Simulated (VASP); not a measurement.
# PdPt3 (I4/mmm) in VASP: a series of runs

One crystal, PdPt3, is run at these levels: PBEsol; tasks: single point.

Everything below comes from runs of VASP 6.6.1. Logs are shortened: lines on timing, memory, paths and dates and some standing lists are left out, and cuts for length are marked.

### Step 1. The undisturbed crystal

It takes space group I4/mmm (No. 139, tetragonal). Conventional cell: a = 3.944 Å, b = 3.944 Å, c = 7.831 Å, α = 90.00°, β = 90.00°, γ = 90.00°. Around Pt (site symmetry 4/mmm) lie 8 Pt at 2.78 Å and 4 Pd at 2.79 Å. Pt (site symmetry -4m2) is surrounded by 8 Pt at 2.78 to 2.79 Å and 4 Pd at 2.78 Å. Pd (site symmetry 4/mmm) has 12 Pt at 2.78 to 2.79 Å as nearest neighbours.

The cell comes from a database or a generator and needn't be the stable form of this composition.

### Step 2. Single point, PBEsol (atoms moved at random, drawn with an rms of 0.05 Å)

File INCAR:

```
ALGO     = Fast           # electronic algorithm
EDIFF    = 1E-6           # SCF threshold, eV
ENCUT    = 520            # plane-wave cutoff, eV
GGA      = PS             # functional
ISIF     = 2              # what is computed and relaxed
ISMEAR   = -1             # smearing method
LASPH    = True           # aspherical terms in the spheres
LCHARG   = False          # write CHGCAR
LREAL    = False          # projectors in reciprocal space
LUSENCCL = False        
LWAVE    = False          # write WAVECAR
NBANDS   = 28             # bands
NELM     = 100            # most SCF steps
PREC     = Accurate       # precision mode
SIGMA    = 0.05           # smearing width, eV
```

File KPOINTS:

```
k-points
0
Gamma
  10 10 10
```

File POSCAR:

```
PdPt3
1.0
   -1.9719359500      1.9719359500      3.9157343900
    1.9719359500     -1.9719359500      3.9157343900
    1.9719359500      1.9719359500     -3.9157343900
Pt Pd
3 1
Direct
    0.4977900000      0.4858810000     -0.0126330000
    0.2525660000      0.7482450000      0.4942310000
    0.7508190000      0.2483240000      0.4995350000
   -0.0088630000     -0.0029770000     -0.0069270000
```

Potentials or basis: VASP PAW PBE potentials, release 64 (Pt, Pd).

Run with:

```console
$ cat potpaw_PBE.64/Pt/POTCAR potpaw_PBE.64/Pd/POTCAR > POTCAR
$ mpirun -np 1 vasp_std > vasp.out
```

OUTCAR:

```text
EDIFF = 1E-6
   ENCUT = 520
   GGA = PS
   ISIF = 2
   ISMEAR = -1
   LASPH = True
   LREAL = False
   NELM = 100
   PREC = Accurate

 ion  position               nearest neighbor table
   1  0.498  0.486  0.987-   2 2.73   4 2.74   3 2.76   3 2.77   2 2.77   4 2.77   3 2.77   4 2.81
                             2 2.81   2 2.81   3 2.82   4 2.84
   2  0.253  0.748  0.494-   1 2.73   4 2.73   4 2.76   1 2.77   3 2.77   3 2.78   3 2.79   4 2.80
                             3 2.80   1 2.81   1 2.81   4 2.82
   3  0.751  0.248  0.500-   1 2.76   4 2.76   1 2.77   4 2.77   4 2.77   1 2.77   2 2.77   2 2.78
                             2 2.79   2 2.80   4 2.81   1 2.82
   4  0.991  0.997  0.993-   2 2.73   1 2.74   2 2.76   3 2.76   3 2.77   3 2.77   1 2.77   2 2.80
                             1 2.81   3 2.81   2 2.82   1 2.84

  LATTYP: Found a body centered tetragonal cell.
 ALAT       =     3.9438719000
 C/A-ratio  =     1.9857310223

  Lattice vectors:

 A1 = (  -1.9719359500,   1.9719359500,   3.9157343900)
 A2 = (   1.9719359500,  -1.9719359500,   3.9157343900)
 A3 = (   1.9719359500,   1.9719359500,  -3.9157343900)

Analysis of symmetry for initial positions (statically):
=====================================================================
 Subroutine PRICEL returns:
 Original cell was already a primitive cell.

 Routine SETGRP: Setting up the symmetry group for a
 body centered tetragonal supercell.

 Subroutine GETGRP returns: Found  1 space group operations
 (whereof  1 operations were pure point group operations)
 out of a pool of 16 trial point group operations.

The static configuration has the point symmetry C_1 .

Analysis of symmetry for dynamics (positions and initial velocities):
=====================================================================
 Subroutine PRICEL returns:
 Original cell was already a primitive cell.

 Routine SETGRP: Setting up the symmetry group for a
 body centered tetragonal supercell.

 Subroutine GETGRP returns: Found  1 space group operations
 (whereof  1 operations were pure point group operations)
 out of a pool of 16 trial point group operations.

The dynamic configuration has the point symmetry C_1 .

 Subroutine INISYM returns: Found  1 space group operations
 (whereof  1 operations are pure point group operations),
 and found     1 'primitive' translations

----------------------------------------------------------------------------------------

                                     Primitive cell

  volume of cell :      60.9058

  direct lattice vectors                    reciprocal lattice vectors
    -1.971935950  1.971935950  3.915734390     0.000000000  0.253557931  0.127689968
     1.971935950 -1.971935950  3.915734390     0.253557931  0.000000000  0.127689968
     1.971935950  1.971935950 -3.915734390     0.253557931  0.253557931  0.000000000

  length of vectors
     4.807290151  4.807290151  4.807290151     0.283894967  0.283894967  0.358585065

  position of ions in fractional coordinates (direct lattice)
     0.497790000  0.485881000  0.987367000
     0.252566000  0.748245000  0.494231000
     0.750819000  0.248324000  0.499535000
     0.991137000  0.997023000  0.993073000

  ion indices of the primitive-cell ions
   primitive index   ion index
                 1           1
                 2           2
                 3           3
                 4           4

----------------------------------------------------------------------------------------

 KPOINTS: k-points

Automatic generation of k-mesh.
 Grid dimensions read from file:
 generate k-points for:   10   10   10

 Generating k-lattice:

  Cartesian coordinates                     Fractional coordinates (reciprocal lattice)
     0.000000000  0.025355793  0.012768997     0.100000000  0.000000000  0.000000000
     0.025355793  0.000000000  0.012768997     0.000000000  0.100000000  0.000000000
     0.025355793  0.025355793  0.000000000     0.000000000  0.000000000  0.100000000

  Length of vectors
     0.028389497  0.028389497  0.035858507

  Shift w.r.t. Gamma in fractional coordinates (k-lattice)
     0.000000000  0.000000000  0.000000000

 Subroutine IBZKPT returns following result:
 ===========================================

 Found    504 irreducible k-points:

 Following reciprocal coordinates:
            Coordinates               Weight
  0.000000  0.000000  0.000000      1.000000
  0.100000  0.000000  0.000000      2.000000
  0.000000  0.100000  0.000000      2.000000
  0.000000  0.100000 -0.100000      2.000000
  0.100000  0.000000 -0.100000      2.000000
  0.200000  0.000000  0.000000      2.000000
[... 16 lines left out ...]
  0.000000  0.200000 -0.100000      2.000000
  0.100000  0.100000 -0.200000      2.000000
 [... further k-points ...]
   k-points           NKPTS =    504   k-points in BZ     NKDIM =    504   number of bands    NBANDS=     28
   number of dos      NEDOS =    301   number of ions     NIONS =      4
   total plane-waves  NPLWV =  46656
   dimension x,y,z NGX =    36 NGY =   36 NGZ =   36
   dimension x,y,z NGXF=    72 NGYF=   72 NGZF=   72
   ions per type =               3   1
   NGX,Y,Z   is equivalent  to a cutoff of  12.45, 12.45, 12.45 a.u.
   NGXF,Y,Z  is equivalent  to a cutoff of  24.90, 24.90, 24.90 a.u.
 SYSTEM =  unknown system
   PREC   = accura    normal or accurate (medium, high low for compatibility)
   ISTART =      0    job   : 0-new  1-cont  2-samecut
   ICHARG =      2    charge: 1-file 2-atom 10-const
   ISPIN  =      1    spin polarized calculation?
   LNONCOLLINEAR =      F non collinear calculations
   LSORBIT =      F    spin-orbit coupling
   LASPH  =      T    aspherical Exc in radial PAW
   ENCUT  =  520.0 eV  38.22 Ry    6.18 a.u.   8.94  8.94  8.94*2*pi/ulx,y,z
   NELM   =    100;   NELMIN=  2; NELMDL= -5     # of ELM steps
   EDIFF  = 0.1E-05   stopping-criterion for ELM
   LREAL  =      F    real-space projection
   EDIFFG = 0.1E-04   stopping-criterion for IOM
   NSW    =      0    number of steps for IOM
   IBRION =     -1    ionic relax: 0-MD 1-quasi-New 2-CG
   NFREE  =      0    steps in history (QN), initial steepest desc. (CG)
   ISIF   =      2    stress and relaxation
   ISYM   =      2    0-nonsym 1-usesym 2-fastsym
   POTIM  = 0.5000    time-step for ionic-motion
   TEBEG  =    0.0;   TEEND  =   0.0 temperature during run
   PSTRESS=    0.0 pullay stress
   NELECT =      40.0000    total number of electrons
   NUPDOWN=      -1.0000    fix difference up-down
   EMIN   =  10.00;   EMAX   =-10.00  energy-range for DOS
   EFERMI =   0.00;   METHOD = LEGACY
   ISMEAR =    -1;   SIGMA  =   0.05  broadening in eV -4-tet -1-fermi 0-gaus
   EFERMI_NEDOS =   21; number of points for ismear=-14 and -15
   IALGO  =     68    algorithm
   IMIX   =      4    mixing-type and parameters
     AMIX     =   0.40;   BMIX     =  1.00
     AMIX_MAG =   1.60;   BMIX_MAG =  1.00
  volume/ion in A,a.u.               =      15.23       102.75
  Fermi-wavevector in a.u.,A,eV,Ry     =   1.423012  2.689103 27.551295  2.024963
  Thomas-Fermi vector in A             =   2.543655
   LORBIT       =      0    0 simple, 1 ext, 2 COOP (PROOUT), +10 PAW based schemes
   GGA     = PS    functional components
   LHFCALC =     F    Hartree Fock is set to
   AEXX    =    0.0000 exact exchange contribution
   IVDW    =     0    specifies the selected vdW correction
   LEPSILON=     F    determine dielectric tensor
   LRPA    =     F    only Hartree local field effects (RPA)
 non-spin polarized calculation
 RMM-DIIS sequential band-by-band and
  energy-cutoff  :      520.00
  volume of cell :       60.91
 maximum number of plane-waves:      1662
   NGX = 17   NGY = 17   NGZ = 17

 number of electron      40.0000000 magnetization

 Free energy of the ion-electron system (eV)
  ---------------------------------------------------
  ext. energy  EPLUGINS =         0.00000000
  ---------------------------------------------------
  free energy    TOTEN  =       -26.93189456 eV

  energy without entropy =      -26.86779699  energy(sigma->0) =      -26.89984578

 E-fermi :  10.4419     XC(G=0): -13.4805

 val. band max:       10.4418136129   @ k =  -0.4000  -0.2000  -0.2000
 cond. band min:      10.4423146659   @ k =   0.4000   0.3000   0.0000
 fundamental gap:      0.0005010530
 Fermi energy:        10.4419415561

 k-point     1 :       0.0000    0.0000    0.0000
  band No.  band energies     occupation
      1       0.9864      2.00000
      2       3.9309      2.00000
      3       4.3122      2.00000
      4       5.0639      2.00000
      5       5.4174      2.00000
      6       6.1213      2.00000
[... 20 lines left out ...]
     27      19.1214      0.00000
     28      19.1303      0.00000

 k-point     2 :       0.1000    0.0000    0.0000
  band No.  band energies     occupation
      1       1.1465      2.00000
      2       4.0354      2.00000
      3       4.4031      2.00000
      4       5.0922      2.00000
      5       5.4132      2.00000
      6       5.8632      2.00000
[... 20 lines left out ...]
     27      19.4922      0.00000
     28      19.7500      0.00000

 k-point     3 :       0.0000    0.1000    0.0000
  band No.  band energies     occupation
      1       1.1468      2.00000
      2       4.0360      2.00000
      3       4.4036      2.00000
      4       5.0920      2.00000
      5       5.4115      2.00000
      6       5.8543      2.00000
[... 20 lines left out ...]
     27      19.4985      0.00000
     28      19.7300      0.00000

 k-point     4 :       0.0000    0.1000   -0.1000
  band No.  band energies     occupation
      1       1.1463      2.00000
      2       4.0353      2.00000
      3       4.4031      2.00000
      4       5.0931      2.00000
      5       5.4136      2.00000
      6       5.8653      2.00000
[... 578 lines left out ...]
     27      20.0069      0.00000
     28      20.8293      0.00000

 k-point    23 :       0.0000    0.2000   -0.1000
  band No.  band energies     occupation
      1       1.3643      2.00000
      2       4.1530      2.00000
      3       4.5274      2.00000
      4       5.0136      2.00000
      5       5.2494      2.00000
      6       5.5761      2.00000
[... 20 lines left out ...]
     27      20.0018      0.00000
     28      20.8234      0.00000

 k-point    24 :       0.1000    0.1000   -0.2000
  band No.  band energies     occupation
      1       1.3648      2.00000
      2       4.1520      2.00000
      3       4.5285      2.00000
      4       5.0127      2.00000
      5       5.2467      2.00000
      6       5.5778      2.00000
[... 20 lines left out ...]
     27      20.0080      0.00000
     28      20.8323      0.00000

 [... further k-points ...]
[... 5 lines left out ...]
  --------------------------------------------------------------------------------------
  -------------------------------------------------------------------------------------
  Total       -2.3006116     -2.2487396     -2.1345622     -0.0291113      0.0136842      0.0303876
  in kB      -60.5194622    -59.1549265    -56.1513976     -0.7657976      0.3599739      0.7993705
  external PRESSURE =     -58.6085955 kB  Pullay stress =       0.0000000 kB

 VOLUME and BASIS-vectors are now :
 -----------------------------------------------------------------------------
  energy-cutoff  :      520.00
  volume of cell :       60.91
      direct lattice vectors                 reciprocal lattice vectors
    -1.971935950  1.971935950  3.915734390     0.000000000  0.253557931  0.127689968
     1.971935950 -1.971935950  3.915734390     0.253557931  0.000000000  0.127689968
     1.971935950  1.971935950 -3.915734390     0.253557931  0.253557931  0.000000000

 POSITION                                       TOTAL-FORCE (eV/Angst)
 -----------------------------------------------------------------------------------
      1.92354      1.97051     -0.01447         0.402832     -0.099333      0.308202
      1.95204     -0.00286      1.98363         0.018941     -0.032914     -0.437236
     -0.00584      1.97594      1.95633        -0.159798     -0.117859     -0.200582
      1.96988      1.94667      3.89650        -0.261975      0.250106      0.329616
 -----------------------------------------------------------------------------------
    total drift:                                0.000086     -0.000078     -0.000058

  FREE ENERGIE OF THE ION-ELECTRON SYSTEM (eV)
  ---------------------------------------------------
  free  energy   TOTEN  =       -26.9318945646 eV

  energy  without entropy=      -26.8677969893  energy(sigma->0) =      -26.89984578
```

Wall time 23 min (1 × NVIDIA H100 80GB with 1 thread of AMD EPYC 7R13 (Zen 3), shared host); peak memory 1.9 GiB.

What came out:

```
Free energy            : -26.9319 eV
Pressure               : -5.9 GPa
Largest force          : 0.517 eV/Å
Band gap on the k mesh : none (metal or under the smearing width)
```

Forces on the atoms (eV/Å):
```
Pt   0.403 -0.099  0.308
Pt   0.019 -0.033 -0.437
Pt  -0.160 -0.118 -0.201
Pd  -0.262  0.250  0.330
```

Levels at points of the mesh, in eV from the Fermi level:
| k point | band 17 | band 18 | band 19 | band 20 | band 21 | band 22 | band 23 | band 24 |
| --- | --- | --- | --- | --- | --- | --- | --- | --- |
| (0.00, 0.00, 0.00) | -0.01 | 0.21 | 0.40 | 0.41 | 0.57 | 2.22 | 7.20 | 7.56 |
| (0.50, 0.00, 0.00) | -1.73 | -1.67 | -0.60 | -0.25 | -0.08 | 0.19 | 4.29 | 4.49 |
| (0.00, 0.50, 0.00) | -1.75 | -1.70 | -0.53 | -0.31 | -0.11 | 0.22 | 4.29 | 4.48 |
| (0.00, 0.50, 0.50) | -1.75 | -1.67 | -0.59 | -0.26 | -0.08 | 0.19 | 4.31 | 4.46 |
| (0.50, 0.00, 0.50) | -1.74 | -1.71 | -0.55 | -0.30 | -0.12 | 0.22 | 4.32 | 4.46 |
| (0.50, 0.50, 0.00) | -0.22 | -0.11 | -0.04 | -0.02 | 0.09 | 0.11 | 1.68 | 1.96 |
| (0.00, 0.00, 0.50) | -0.21 | -0.08 | -0.07 | -0.02 | 0.08 | 0.10 | 1.67 | 1.97 |
| (0.50, 0.50, 0.50) | -0.10 | 0.10 | 0.21 | 0.44 | 0.45 | 0.57 | 2.08 | 2.09 |

Caveat: the PAW data sets were made with another functional, which shifts forces and pressure a little. The run has no spin-orbit coupling, so splittings on Pt are missing.

### Step 3. Single point, PBEsol (volume scaled by 0.94)

File INCAR:

```
SYSTEM = PdPt3
ALGO     = Fast           ! electronic algorithm
EDIFF    = 1E-6           ! SCF threshold, eV
ENCUT    = 520            ! plane-wave cutoff, eV
GGA      = PS             ! functional
ISIF     = 2              ! what is computed and relaxed
ISMEAR   = -1             ! smearing method
LASPH    = .TRUE.         ! aspherical terms in the spheres
LCHARG   = .FALSE.        ! write CHGCAR
LREAL    = .FALSE.        ! projectors in reciprocal space
LWAVE    = .FALSE.        ! write WAVECAR
NBANDS   = 28             ! bands
NELM     = 100            ! most SCF steps
PREC     = Accurate       ! precision mode
SIGMA    = 0.05           ! smearing width, eV
```

File KPOINTS:

```
k-points
0
G
  10 10 10
  0 0 0
```

File POSCAR:

```
PdPt3
1.0
   -1.9316810639      1.9316810639      3.8357990139
    1.9316810639     -1.9316810639      3.8357990139
    1.9316810639      1.9316810639     -3.8357990139
Pt Pd
3 1
Direct
    0.5000000000      0.5000000000      0.0000000000
    0.2500000000      0.7500000000      0.5000000000
    0.7500000000      0.2500000000      0.5000000000
    0.0000000000      0.0000000000      0.0000000000
```

Potentials or basis: VASP PAW PBE potentials, release 64 (Pt, Pd).

Run with:

```console
$ cat potpaw_PBE.64/Pt/POTCAR potpaw_PBE.64/Pd/POTCAR > POTCAR
$ mpirun -np 1 vasp_std > vasp.out
```

It took 2.6 min on 1 thread of Intel Xeon Platinum 8488C (Sapphire Rapids), shared host; peak memory 0.31 GiB.

The run converged. Its results:

```yaml
Free_energy: -26.9083 eV
Pressure: 11.1 GPa
Band_gap_on_the_k_mesh: none (metal or under the smearing width)
```

Stress tensor (GPa, compression positive):
```
10.98  0.00  0.00
 0.00 10.98  0.00
 0.00  0.00 11.49
```

Levels at points of the mesh, in eV from the Fermi level:
```csv
k point,band 17,band 18,band 19,band 20,band 21,band 22,band 23,band 24
"(0.00, 0.00, 0.00)",0.00,0.24,0.47,0.47,0.66,2.12,7.68,8.04
"(0.50, 0.00, 0.00)",-1.99,-1.91,-0.64,-0.31,-0.12,0.22,4.63,4.64
"(0.50, 0.50, 0.00)",-0.43,-0.28,-0.11,-0.01,0.11,0.11,1.81,2.14
"(0.50, 0.50, 0.50)",-0.10,0.12,0.23,0.51,0.51,0.65,1.98,1.98
```

Caveat: the PAW data sets were made with another functional, which shifts forces and pressure a little.
